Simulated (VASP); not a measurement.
# CdTe (I-4m2) in VASP: a series of runs

One crystal, CdTe, is run at these levels: LDA; tasks: single point.

Everything below comes from runs of VASP 6.6.1. Logs are shortened: lines on timing, memory, paths and dates and some standing lists are left out, and cuts for length are marked.

### Step 1. Starting point

Symmetry: I-4m2, No. 119, tetragonal system. The conventional cell has a = 4.487 Å, b = 4.487 Å, c = 6.497 Å, α = 90.00°, β = 90.00°, γ = 90.00°. Around Cd (site symmetry -4m2) lie 4 Te at 2.77 Å. Around Te (site symmetry -4m2) lie 4 Cd at 2.77 Å.

### Step 2. Single point, LDA

Input file INCAR:

```
SYSTEM = CdTe
PREC     = Accurate       ! precision mode
ENCUT    = 520            ! plane-wave cutoff, eV
EDIFF    = 1E-7           ! SCF threshold, eV
ISMEAR   = -1             ! smearing method
SIGMA    = 0.02           ! smearing width, eV
LREAL    = .FALSE.        ! projectors in reciprocal space
LASPH    = .TRUE.         ! aspherical terms in the spheres
NELM     = 80             ! most SCF steps
ALGO     = Normal         ! electronic algorithm
ISIF     = 2              ! what is computed and relaxed
LWAVE    = .FALSE.        ! write WAVECAR
LCHARG   = .FALSE.        ! write CHGCAR
NBANDS   = 16             ! bands
```

Input file KPOINTS:

```
Automatic mesh
0
G
  6 6 6
  0 0 0
```

Input file POSCAR:

```
CdTe
1.0
    0.0000000000      3.1729500000      3.2482543108
    3.1729500000      0.0000000000      3.2482543108
    3.1729500000      3.1729500000      0.0000000000
Cd Te
1 1
Direct
    0.0000000000      0.0000000000      0.0000000000
    0.7500000000      0.7500000000      0.7500000000
```

Potentials or basis: VASP PAW LDA potentials, release 64 (Cd, Te).

Started as:

```
cat potpaw_LDA.64/Cd/POTCAR potpaw_LDA.64/Te/POTCAR > POTCAR
mpirun -np 1 vasp_std > vasp.out
```

OUTCAR:

```text
SYSTEM = CdTe
   PREC = Accurate
   ENCUT = 520
   EDIFF = 1E-7
   ISMEAR = -1
   LREAL = .FALSE.
   LASPH = .TRUE.
   NELM = 80
   ISIF = 2

 ion  position               nearest neighbor table
   1  0.000  0.000  0.000-   2 2.77   2 2.77   2 2.77   2 2.77
   2  0.750  0.750  0.750-   1 2.77   1 2.77   1 2.77   1 2.77

  LATTYP: Found a body centered tetragonal cell.
 ALAT       =     4.4872289227
 C/A-ratio  =     1.4477773997

  Lattice vectors:

 A1 = (  -3.1729500000,   0.0000000000,   3.2482543108)
 A2 = (   3.1729500000,   0.0000000000,   3.2482543108)
 A3 = (   0.0000000000,   3.1729500000,  -3.2482543108)

Analysis of symmetry for initial positions (statically):
=====================================================================
 Subroutine PRICEL returns:
 Original cell was already a primitive cell.

 Routine SETGRP: Setting up the symmetry group for a
 body centered tetragonal supercell.

 Subroutine GETGRP returns: Found  8 space group operations
 (whereof  8 operations were pure point group operations)
 out of a pool of 16 trial point group operations.

The static configuration has the point symmetry D_2d.

Analysis of symmetry for dynamics (positions and initial velocities):
=====================================================================
 Subroutine PRICEL returns:
 Original cell was already a primitive cell.

 Routine SETGRP: Setting up the symmetry group for a
 body centered tetragonal supercell.

 Subroutine GETGRP returns: Found  8 space group operations
 (whereof  8 operations were pure point group operations)
 out of a pool of 16 trial point group operations.

The dynamic configuration has the point symmetry D_2d.

 Subroutine INISYM returns: Found  8 space group operations
 (whereof  8 operations are pure point group operations),
 and found     1 'primitive' translations

----------------------------------------------------------------------------------------

                                     Primitive cell

  volume of cell :      65.4043

  direct lattice vectors                    reciprocal lattice vectors
     0.000000000  3.172950000  3.248254311    -0.157582061  0.157582061  0.153928834
     3.172950000  0.000000000  3.248254311     0.157582061 -0.157582061  0.153928834
     3.172950000  3.172950000  0.000000000     0.157582061  0.157582061 -0.153928834

  length of vectors
     4.540789333  4.540789333  4.487228923     0.270847370  0.270847370  0.270847370

  position of ions in fractional coordinates (direct lattice)
     0.000000000  0.000000000  0.000000000
     0.750000000  0.750000000  0.750000000

  ion indices of the primitive-cell ions
   primitive index   ion index
                 1           1
                 2           2

----------------------------------------------------------------------------------------

 KPOINTS: Automatic mesh

Automatic generation of k-mesh.
 Grid dimensions read from file:
 generate k-points for:    6    6    6

 Generating k-lattice:

  Cartesian coordinates                     Fractional coordinates (reciprocal lattice)
    -0.026263677  0.026263677  0.025654806     0.166666667  0.000000000  0.000000000
     0.026263677 -0.026263677  0.025654806     0.000000000  0.166666667  0.000000000
     0.026263677  0.026263677 -0.025654806    -0.000000000 -0.000000000  0.166666667

  Length of vectors
     0.045141228  0.045141228  0.045141228

  Shift w.r.t. Gamma in fractional coordinates (k-lattice)
     0.000000000  0.000000000  0.000000000

 Subroutine IBZKPT returns following result:
 ===========================================

 Found     30 irreducible k-points:

 Following reciprocal coordinates:
            Coordinates               Weight
  0.000000  0.000000  0.000000      1.000000
  0.166667  0.000000  0.000000      8.000000
  0.333333  0.000000  0.000000      8.000000
  0.500000  0.000000  0.000000      4.000000
  0.166667  0.166667  0.000000      2.000000
  0.333333  0.166667  0.000000      8.000000
[... 16 lines left out ...]
  0.333333  0.000000  0.333333      4.000000
  0.500000 -0.000000  0.333333     16.000000
 [... further k-points ...]
   k-points           NKPTS =     30   k-points in BZ     NKDIM =     30   number of bands    NBANDS=     16
   number of dos      NEDOS =    301   number of ions     NIONS =      2
   total plane-waves  NPLWV =  46656
   dimension x,y,z NGX =    36 NGY =   36 NGZ =   36
   dimension x,y,z NGXF=    72 NGYF=   72 NGZF=   72
   ions per type =               1   1
   NGX,Y,Z   is equivalent  to a cutoff of  13.18, 13.18, 13.34 a.u.
   NGXF,Y,Z  is equivalent  to a cutoff of  26.36, 26.36, 26.68 a.u.
 SYSTEM =  CdTe
   PREC   = accura    normal or accurate (medium, high low for compatibility)
   ISTART =      0    job   : 0-new  1-cont  2-samecut
   ICHARG =      2    charge: 1-file 2-atom 10-const
   ISPIN  =      1    spin polarized calculation?
   LNONCOLLINEAR =      F non collinear calculations
   LSORBIT =      F    spin-orbit coupling
   LASPH  =      T    aspherical Exc in radial PAW
   ENCUT  =  520.0 eV  38.22 Ry    6.18 a.u.   8.44  8.44  8.34*2*pi/ulx,y,z
   NELM   =     80;   NELMIN=  2; NELMDL= -5     # of ELM steps
   EDIFF  = 0.1E-06   stopping-criterion for ELM
   LREAL  =      F    real-space projection
   EDIFFG = 0.1E-05   stopping-criterion for IOM
   NSW    =      0    number of steps for IOM
   IBRION =     -1    ionic relax: 0-MD 1-quasi-New 2-CG
   NFREE  =      0    steps in history (QN), initial steepest desc. (CG)
   ISIF   =      2    stress and relaxation
   ISYM   =      2    0-nonsym 1-usesym 2-fastsym
   POTIM  = 0.5000    time-step for ionic-motion
   TEBEG  =    0.0;   TEEND  =   0.0 temperature during run
   PSTRESS=    0.0 pullay stress
   NELECT =      18.0000    total number of electrons
   NUPDOWN=      -1.0000    fix difference up-down
   EMIN   =  10.00;   EMAX   =-10.00  energy-range for DOS
   EFERMI =   0.00;   METHOD = LEGACY
   ISMEAR =    -1;   SIGMA  =   0.02  broadening in eV -4-tet -1-fermi 0-gaus
   EFERMI_NEDOS =   21; number of points for ismear=-14 and -15
   IALGO  =     38    algorithm
   IMIX   =      4    mixing-type and parameters
     AMIX     =   0.40;   BMIX     =  1.00
     AMIX_MAG =   1.60;   BMIX_MAG =  1.00
  volume/ion in A,a.u.               =      32.70       220.69
  Fermi-wavevector in a.u.,A,eV,Ry     =   1.064871  2.012314 15.428318  1.133949
  Thomas-Fermi vector in A             =   2.200403
   LORBIT       =      0    0 simple, 1 ext, 2 COOP (PROOUT), +10 PAW based schemes
   GGA     = CA    functional components
   LHFCALC =     F    Hartree Fock is set to
   AEXX    =    0.0000 exact exchange contribution
   IVDW    =     0    specifies the selected vdW correction
   LEPSILON=     F    determine dielectric tensor
   LRPA    =     F    only Hartree local field effects (RPA)
 non-spin polarized calculation
  energy-cutoff  :      520.00
  volume of cell :       65.40
 maximum number of plane-waves:      1793
 NGX is ok and might be reduce to    36
   NGX = 17   NGY = 17   NGZ = 17

 number of electron      17.9999997 magnetization

 Free energy of the ion-electron system (eV)
  ---------------------------------------------------
  ext. energy  EPLUGINS =         0.00000000
  ---------------------------------------------------
  free energy    TOTEN  =        -6.04171158 eV

  energy without entropy =       -6.04171158  energy(sigma->0) =       -6.04171158

 E-fermi :   2.8902     XC(G=0):  -9.1182

 val. band max:        2.5624236129   @ k =   0.0000   0.0000   0.0000
 cond. band min:       3.2039984294   @ k =   0.0000   0.0000   0.0000
 fundamental gap:      0.6415748165
 Fermi energy:         2.8902211256

 k-point     1 :       0.0000    0.0000    0.0000
  band No.  band energies     occupation
      1      -8.9401      2.00000
      2      -5.9116      2.00000
      3      -5.9059      2.00000
      4      -5.9059      2.00000
      5      -5.6168      2.00000
      6      -5.6108      2.00000
[... 8 lines left out ...]
     15      11.7529      0.00000
     16      12.1062      0.00000

 k-point     2 :       0.1667    0.0000    0.0000
  band No.  band energies     occupation
      1      -8.8292      2.00000
      2      -5.8889      2.00000
      3      -5.8847      2.00000
      4      -5.8230      2.00000
      5      -5.6174      2.00000
      6      -5.6132      2.00000
[... 8 lines left out ...]
     15      10.9358      0.00000
     16      11.0498      0.00000

 k-point     3 :       0.3333    0.0000    0.0000
  band No.  band energies     occupation
      1      -8.6061      2.00000
      2      -5.8535      2.00000
      3      -5.8477      2.00000
      4      -5.6120      2.00000
      5      -5.6113      2.00000
      6      -5.5213      2.00000
[... 8 lines left out ...]
     15      11.3757      0.00000
     16      11.4068      0.00000

 k-point     4 :       0.5000    0.0000    0.0000
  band No.  band energies     occupation
      1      -8.4965      2.00000
      2      -5.8402      2.00000
      3      -5.8332      2.00000
      4      -5.6058      2.00000
      5      -5.6027      2.00000
      6      -5.2354      2.00000
[... 8 lines left out ...]
     15      12.7706      0.00000
     16      12.9146      0.00000
[... 324 lines left out ...]
 k-point    22 :      -0.3333    0.5000    0.1667
  band No.  band energies     occupation
      1      -8.3675      2.00000
      2      -5.7642      2.00000
      3      -5.7563      2.00000
      4      -5.6666      2.00000
      5      -5.6013      2.00000
      6      -5.0276      2.00000
[... 8 lines left out ...]
     15      13.6414      0.00000
     16      13.8862      0.00000

 k-point    23 :       0.3333    0.0000    0.3333
  band No.  band energies     occupation
      1      -8.4969      2.00000
      2      -5.7805      2.00000
      3      -5.7659      2.00000
      4      -5.7288      2.00000
      5      -5.5889      2.00000
      6      -5.4120      2.00000
[... 8 lines left out ...]
     15      12.7528      0.00000
     16      14.5839      0.00000

 k-point    24 :       0.5000   -0.0000    0.3333
  band No.  band energies     occupation
      1      -8.3929      2.00000
      2      -5.7760      2.00000
      3      -5.7474      2.00000
      4      -5.6941      2.00000
      5      -5.5896      2.00000
      6      -5.1295      2.00000
[... 8 lines left out ...]
     15      13.2062      0.00000
     16      14.1108      0.00000

 [... further k-points ...]

------------------------ aborting loop because EDIFF is reached ----------------------------------------

  FORCE on cell =-STRESS in cart. coord.  units (eV):
  Direction    XX          YY          ZZ          XY          YZ          ZX
  --------------------------------------------------------------------------------------
  -------------------------------------------------------------------------------------
  Total        0.2925198      0.2925198      0.1111481      0.0000000     -0.0000000      0.0000000
  in kB        7.1657123      7.1657123      2.7227409      0.0000000     -0.0000000      0.0000000
  external PRESSURE =       5.6847218 kB  Pullay stress =       0.0000000 kB

 VOLUME and BASIS-vectors are now :
 -----------------------------------------------------------------------------
  energy-cutoff  :      520.00
  volume of cell :       65.40
      direct lattice vectors                 reciprocal lattice vectors
     0.000000000  3.172950000  3.248254311    -0.157582061  0.157582061  0.153928834
     3.172950000  0.000000000  3.248254311     0.157582061 -0.157582061  0.153928834
     3.172950000  3.172950000  0.000000000     0.157582061  0.157582061 -0.153928834

 POSITION                                       TOTAL-FORCE (eV/Angst)
 -----------------------------------------------------------------------------------
      0.00000      0.00000      0.00000        -0.000000     -0.000000      0.000000
      4.75943      4.75943      4.87238         0.000000      0.000000     -0.000000
 -----------------------------------------------------------------------------------
    total drift:                               -0.000000     -0.000000      0.000000

  FREE ENERGIE OF THE ION-ELECTRON SYSTEM (eV)
  ---------------------------------------------------
  free  energy   TOTEN  =        -6.0417115809 eV

  energy  without entropy=       -6.0417115800  energy(sigma->0) =       -6.04171158
```

Wall time 33 s (1 thread of Intel Xeon Platinum 8488C (Sapphire Rapids), shared host); peak memory 0.18 GiB.

Results:

```
Free energy            : -6.0417 eV
Pressure               : 0.6 GPa
Band gap on the k mesh : 0.64 eV, direct
```

Caveat: spin-orbit coupling is left out, which moves the levels of the heavy elements. Expect the measured gap to be larger: semilocal functionals such as LDA lack the derivative discontinuity.

### Step 3. Single point, LDA

Input file INCAR:

```
PREC = Accurate
ENCUT = 520
EDIFF = 1E-6
ISMEAR = 0
SIGMA = 0.01
LREAL = False
LASPH = True
NELM = 60
ALGO = Normal
ISIF = 2
LWAVE = False
LCHARG = True
LELF = True
LVHAR = True
NBANDS = 16
```

Input file KPOINTS:

```
regular mesh
0
Gamma
  6 6 6
```

POSCAR is that of step 2.

Potentials or basis: VASP PAW LDA potentials, release 64 (Cd, Te).

Started as:

```
cat potpaw_LDA.64/Cd/POTCAR potpaw_LDA.64/Te/POTCAR > POTCAR
mpirun -np 1 vasp_std > vasp.out
```

OUTCAR:

```text
PREC = Accurate
   ENCUT = 520
   EDIFF = 1E-6
   ISMEAR = 0
   LREAL = False
   LASPH = True
   NELM = 60
   ISIF = 2

 ion  position               nearest neighbor table
   1  0.000  0.000  0.000-   2 2.77   2 2.77   2 2.77   2 2.77
   2  0.750  0.750  0.750-   1 2.77   1 2.77   1 2.77   1 2.77

  LATTYP: Found a body centered tetragonal cell.
 ALAT       =     4.4872289227
 C/A-ratio  =     1.4477773997

  Lattice vectors:

 A1 = (  -3.1729500000,   0.0000000000,   3.2482543108)
 A2 = (   3.1729500000,   0.0000000000,   3.2482543108)
 A3 = (   0.0000000000,   3.1729500000,  -3.2482543108)

Analysis of symmetry for initial positions (statically):
=====================================================================
 Subroutine PRICEL returns:
 Original cell was already a primitive cell.

 Routine SETGRP: Setting up the symmetry group for a
 body centered tetragonal supercell.

 Subroutine GETGRP returns: Found  8 space group operations
 (whereof  8 operations were pure point group operations)
 out of a pool of 16 trial point group operations.

[... 163 lines left out ...]

 E-fermi :   2.6115     XC(G=0):  -9.1183

 val. band max:        2.5621388211   @ k =   0.0000   0.0000   0.0000
 cond. band min:       3.2038618855   @ k =   0.0000   0.0000   0.0000
 fundamental gap:      0.6417230644
 Fermi energy:         2.6115212291

 k-point     1 :       0.0000    0.0000    0.0000
  band No.  band energies     occupation
      1      -8.9405      2.00000
      2      -5.9113      2.00000
      3      -5.9056      2.00000
      4      -5.9056      2.00000
      5      -5.6165      2.00000
      6      -5.6105      2.00000
[... 433 lines left out ...]
      3      -5.7471      2.00000
      4      -5.6938      2.00000
      5      -5.5894      2.00000
      6      -5.1294      2.00000
[... 8 lines left out ...]
     15      13.2060      0.00000
     16      14.1107      0.00000

 [... further k-points ...]

------------------------ aborting loop because EDIFF is reached ----------------------------------------

  FORCE on cell =-STRESS in cart. coord.  units (eV):
  Direction    XX          YY          ZZ          XY          YZ          ZX
  --------------------------------------------------------------------------------------
  -------------------------------------------------------------------------------------
  Total        0.2935446      0.2935446      0.1120759      0.0000000     -0.0000000      0.0000000
  in kB        7.1908160      7.1908160      2.7454681      0.0000000     -0.0000000      0.0000000
  external PRESSURE =       5.7090333 kB  Pullay stress =       0.0000000 kB

 VOLUME and BASIS-vectors are now :
 -----------------------------------------------------------------------------
  energy-cutoff  :      520.00
  volume of cell :       65.40
      direct lattice vectors                 reciprocal lattice vectors
     0.000000000  3.172950000  3.248254311    -0.157582061  0.157582061  0.153928834
     3.172950000  0.000000000  3.248254311     0.157582061 -0.157582061  0.153928834
     3.172950000  3.172950000  0.000000000     0.157582061  0.157582061 -0.153928834

 POSITION                                       TOTAL-FORCE (eV/Angst)
 -----------------------------------------------------------------------------------
      0.00000      0.00000      0.00000        -0.000000     -0.000000     -0.000000
      4.75943      4.75943      4.87238         0.000000      0.000000      0.000000
 -----------------------------------------------------------------------------------
    total drift:                               -0.000000     -0.000000      0.000000

  FREE ENERGIE OF THE ION-ELECTRON SYSTEM (eV)
  ---------------------------------------------------
  free  energy   TOTEN  =        -6.0417116646 eV

  energy  without entropy=       -6.0417116646  energy(sigma->0) =       -6.04171166
```

OSZICAR:

```text
N       E                     dE             d eps       ncg     rms          rms(c)
DAV:   1     0.103855593564E+03    0.10386E+03   -0.83305E+03   968   0.987E+02
DAV:   2    -0.249041081246E+01   -0.10635E+03   -0.10134E+03  1184   0.241E+02
DAV:   3    -0.625046280283E+01   -0.37601E+01   -0.37557E+01  1144   0.469E+01
DAV:   4    -0.628642816950E+01   -0.35965E-01   -0.35964E-01  1472   0.412E+00
DAV:   5    -0.628655843602E+01   -0.13027E-03   -0.13027E-03  1224   0.211E-01    0.612E+00
DAV:   6    -0.606632708576E+01    0.22023E+00   -0.36945E-01  1192   0.786E+00    0.489E+00
DAV:   7    -0.604385064332E+01    0.22476E-01   -0.94345E-02  1176   0.209E+00    0.178E+00
DAV:   8    -0.604197177969E+01    0.18789E-02   -0.10657E-02  1096   0.123E+00    0.426E-01
DAV:   9    -0.604171818451E+01    0.25360E-03   -0.79115E-04  1224   0.318E-01    0.115E-01
DAV:  10    -0.604170923599E+01    0.89485E-05   -0.87256E-05  1160   0.826E-02    0.533E-02
DAV:  11    -0.604171251575E+01   -0.32798E-05   -0.21882E-05  1216   0.441E-02    0.301E-02
DAV:  12    -0.604171166464E+01    0.85111E-06   -0.19042E-06  1112   0.135E-02
   1 F= -.60417117E+01 E0= -.60417117E+01  d E =-.134027E-14
```

Wall time 37 s (1 thread of Intel Xeon Platinum 8488C (Sapphire Rapids), shared host); peak memory 0.18 GiB.

Results:

```yaml
Free_energy: -6.0417 eV
Pressure: 0.6 GPa
Band_gap_on_the_k_mesh: 0.64 eV, direct
```

Caveat: spin-orbit coupling is left out, which moves the levels of the heavy elements. LDA gaps usually lie below the measured ones, often by a third to a half.
